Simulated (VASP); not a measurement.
# CdCu3 (Pm-3m) in VASP: single point with PBEsol

Aim: the single point of CdCu3 with PBEsol.

Program: VASP 6.6.1. These are calculated values, not measurements. Logs are shortened: lines on timing, memory, paths and dates and some standing lists are left out, and cuts for length are marked.

## 1. Starting point

Symmetry: Pm-3m, No. 221, cubic system. The conventional cell has a = 3.761 Å, b = 3.761 Å, c = 3.761 Å, α = 90.00°, β = 90.00°, γ = 90.00°. Around Cd (site symmetry m-3m) lie 12 Cu at 2.66 Å. Around Cu (site symmetry 4/mmm) lie 4 Cd at 2.66 Å and 8 Cu at 2.66 Å.

The cell comes from a database or a generator and needn't be the stable form of this composition.

## 2. Single point, PBEsol

Contents of INCAR:

```
SYSTEM = CdCu3
PREC = Accurate
ENCUT = 520
EDIFF = 1E-6
ISMEAR = 0
SIGMA = 0.1
LREAL = .False.
LASPH = .True.
NELM = 60
ALGO = Fast
ISIF = 2
LWAVE = .False.
LCHARG = .False.
GGA = PS
NBANDS = 30
```

Contents of KPOINTS:

```
regular mesh
0
Gamma
  12 12 12
  0 0 0
```

Contents of POSCAR:

```
CdCu3
1.0
    3.7607126456      0.0000000000      0.0000000000
    0.0000000000      3.7607126456      0.0000000000
    0.0000000000      0.0000000000      3.7607126456
Cd Cu
1 3
Direct
    0.0000000000      0.0000000000      0.0000000000
    0.0000000000      0.5000000000      0.5000000000
    0.5000000000      0.0000000000      0.5000000000
    0.5000000000      0.5000000000      0.0000000000
```

Potentials or basis: VASP PAW PBE potentials, release 64 (Cd, Cu).

Launch:

```bash
> cat potpaw_PBE.64/Cd/POTCAR potpaw_PBE.64/Cu/POTCAR > POTCAR
> mpirun -np 1 vasp_std > vasp.out
```

OUTCAR:

```text
SYSTEM = CdCu3
   PREC = Accurate
   ENCUT = 520
   EDIFF = 1E-6
   ISMEAR = 0
   LREAL = .False.
   LASPH = .True.
   NELM = 60
   ISIF = 2
   GGA = PS

 ion  position               nearest neighbor table
   1  0.000  0.000  0.000-   2 2.66   3 2.66   4 2.66   2 2.66   3 2.66   2 2.66   4 2.66   2 2.66
                             3 2.66   4 2.66   3 2.66   4 2.66
   2  0.000  0.500  0.500-   1 2.66   3 2.66   4 2.66   1 2.66   4 2.66   1 2.66   3 2.66   1 2.66
                             3 2.66   4 2.66   4 2.66   3 2.66
   3  0.500  0.000  0.500-   1 2.66   2 2.66   4 2.66   1 2.66   4 2.66   2 2.66   4 2.66   4 2.66
                             1 2.66   2 2.66   1 2.66   2 2.66
   4  0.500  0.500  0.000-   1 2.66   2 2.66   3 2.66   2 2.66   3 2.66   1 2.66   3 2.66   3 2.66
                             1 2.66   2 2.66   2 2.66   1 2.66

  LATTYP: Found a simple cubic cell.
 ALAT       =     3.7607126456

  Lattice vectors:

 A1 = (   3.7607126456,   0.0000000000,   0.0000000000)
 A2 = (   0.0000000000,   3.7607126456,   0.0000000000)
 A3 = (   0.0000000000,   0.0000000000,   3.7607126456)

Analysis of symmetry for initial positions (statically):
=====================================================================
 Subroutine PRICEL returns:
 Original cell was already a primitive cell.

 Routine SETGRP: Setting up the symmetry group for a
 simple cubic supercell.

 Subroutine GETGRP returns: Found 48 space group operations
 (whereof 48 operations were pure point group operations)
 out of a pool of 48 trial point group operations.

The static configuration has the point symmetry O_h .

Analysis of symmetry for dynamics (positions and initial velocities):
=====================================================================
 Subroutine PRICEL returns:
 Original cell was already a primitive cell.

 Routine SETGRP: Setting up the symmetry group for a
 simple cubic supercell.

 Subroutine GETGRP returns: Found 48 space group operations
 (whereof 48 operations were pure point group operations)
 out of a pool of 48 trial point group operations.

The dynamic configuration has the point symmetry O_h .

 Subroutine INISYM returns: Found 48 space group operations
 (whereof 48 operations are pure point group operations),
 and found     1 'primitive' translations

----------------------------------------------------------------------------------------

                                     Primitive cell

  volume of cell :      53.1876

  direct lattice vectors                    reciprocal lattice vectors
     3.760712646  0.000000000  0.000000000     0.265907049  0.000000000  0.000000000
     0.000000000  3.760712646  0.000000000     0.000000000  0.265907049  0.000000000
[... 96 lines left out ...]
   ISYM   =      2    0-nonsym 1-usesym 2-fastsym
   POTIM  = 0.5000    time-step for ionic-motion
   TEBEG  =    0.0;   TEEND  =   0.0 temperature during run
   PSTRESS=    0.0 pullay stress
   NELECT =      45.0000    total number of electrons
   NUPDOWN=      -1.0000    fix difference up-down
   EMIN   =  10.00;   EMAX   =-10.00  energy-range for DOS
   EFERMI =   0.00;   METHOD = LEGACY
   ISMEAR =     0;   SIGMA  =   0.10  broadening in eV -4-tet -1-fermi 0-gaus
   EFERMI_NEDOS =   21; number of points for ismear=-14 and -15
   IALGO  =     68    algorithm
   IMIX   =      4    mixing-type and parameters
     AMIX     =   0.40;   BMIX     =  1.00
     AMIX_MAG =   1.60;   BMIX_MAG =  1.00
  volume/ion in A,a.u.               =      13.30        89.73
  Fermi-wavevector in a.u.,A,eV,Ry     =   1.548373  2.926000 32.619399  2.397458
  Thomas-Fermi vector in A             =   2.653332
   LORBIT       =      0    0 simple, 1 ext, 2 COOP (PROOUT), +10 PAW based schemes
   GGA     = PS    functional components
   LHFCALC =     F    Hartree Fock is set to
   AEXX    =    0.0000 exact exchange contribution
   IVDW    =     0    specifies the selected vdW correction
   LEPSILON=     F    determine dielectric tensor
   LRPA    =     F    only Hartree local field effects (RPA)
 non-spin polarized calculation
 RMM-DIIS sequential band-by-band and
 Gauss-broadening in eV      SIGMA  =   0.10
  energy-cutoff  :      520.00
  volume of cell :       53.19
 maximum number of plane-waves:      1472
 NGX is ok and might be reduce to    28
   NGX = 13   NGY = 13   NGZ = 13

 number of electron      45.0000007 magnetization

 Free energy of the ion-electron system (eV)
  ---------------------------------------------------
  ext. energy  EPLUGINS =         0.00000000
  ---------------------------------------------------
  free energy    TOTEN  =       -13.86148492 eV

  energy without entropy =      -13.85658708  energy(sigma->0) =      -13.85903600

 E-fermi :   6.2859     XC(G=0): -12.7099

 val. band max:        6.2527513614   @ k =   0.3333   0.2500   0.0000
 cond. band min:       6.2884779233   @ k =   0.2500   0.2500   0.2500
 fundamental gap:      0.0357265618
 Fermi energy:         6.2858781732

 k-point     1 :       0.0000    0.0000    0.0000
  band No.  band energies     occupation
      1      -3.4286      2.00000
      2      -3.0422      2.00000
      3      -3.0422      2.00000
      4      -2.6846      2.00000
      5      -2.6846      2.00000
      6      -2.6846      2.00000
[... 781 lines left out ...]
     29      16.0066      0.00000
     30      16.6457      0.00000

 [... further k-points ...]

------------------------ aborting loop because EDIFF is reached ----------------------------------------

  FORCE on cell =-STRESS in cart. coord.  units (eV):
  Direction    XX          YY          ZZ          XY          YZ          ZX
  --------------------------------------------------------------------------------------
  -------------------------------------------------------------------------------------
  Total        0.3703687      0.3703687      0.3703687      0.0000000     -0.0000000      0.0000000
  in kB       11.1566644     11.1566644     11.1566644      0.0000000     -0.0000000      0.0000000
  external PRESSURE =      11.1566644 kB  Pullay stress =       0.0000000 kB

 VOLUME and BASIS-vectors are now :
 -----------------------------------------------------------------------------
  energy-cutoff  :      520.00
  volume of cell :       53.19
      direct lattice vectors                 reciprocal lattice vectors
     3.760712646  0.000000000  0.000000000     0.265907049  0.000000000  0.000000000
     0.000000000  3.760712646  0.000000000     0.000000000  0.265907049  0.000000000
     0.000000000  0.000000000  3.760712646     0.000000000  0.000000000  0.265907049

 POSITION                                       TOTAL-FORCE (eV/Angst)
 -----------------------------------------------------------------------------------
      0.00000      0.00000      0.00000         0.000000      0.000000      0.000000
      0.00000      1.88036      1.88036         0.000000      0.000000      0.000000
      1.88036      0.00000      1.88036         0.000000      0.000000      0.000000
      1.88036      1.88036      0.00000         0.000000      0.000000      0.000000
 -----------------------------------------------------------------------------------
    total drift:                                0.000000      0.000000      0.000000

  FREE ENERGIE OF THE ION-ELECTRON SYSTEM (eV)
  ---------------------------------------------------
  free  energy   TOTEN  =       -13.8614849164 eV

  energy  without entropy=      -13.8565870795  energy(sigma->0) =      -13.85903600
```

Run time: 3.4 min. Hardware: 1 thread of AMD EPYC 7R43 (Zen 3), shared host; peak memory 0.2 GiB.

Results:

```
Free energy            : -13.8615 eV
Pressure               : 1.1 GPa
Band gap on the k mesh : none (metal or under the smearing width)
```

Caveat: the PAW data sets were made with another functional, which shifts forces and pressure a little.
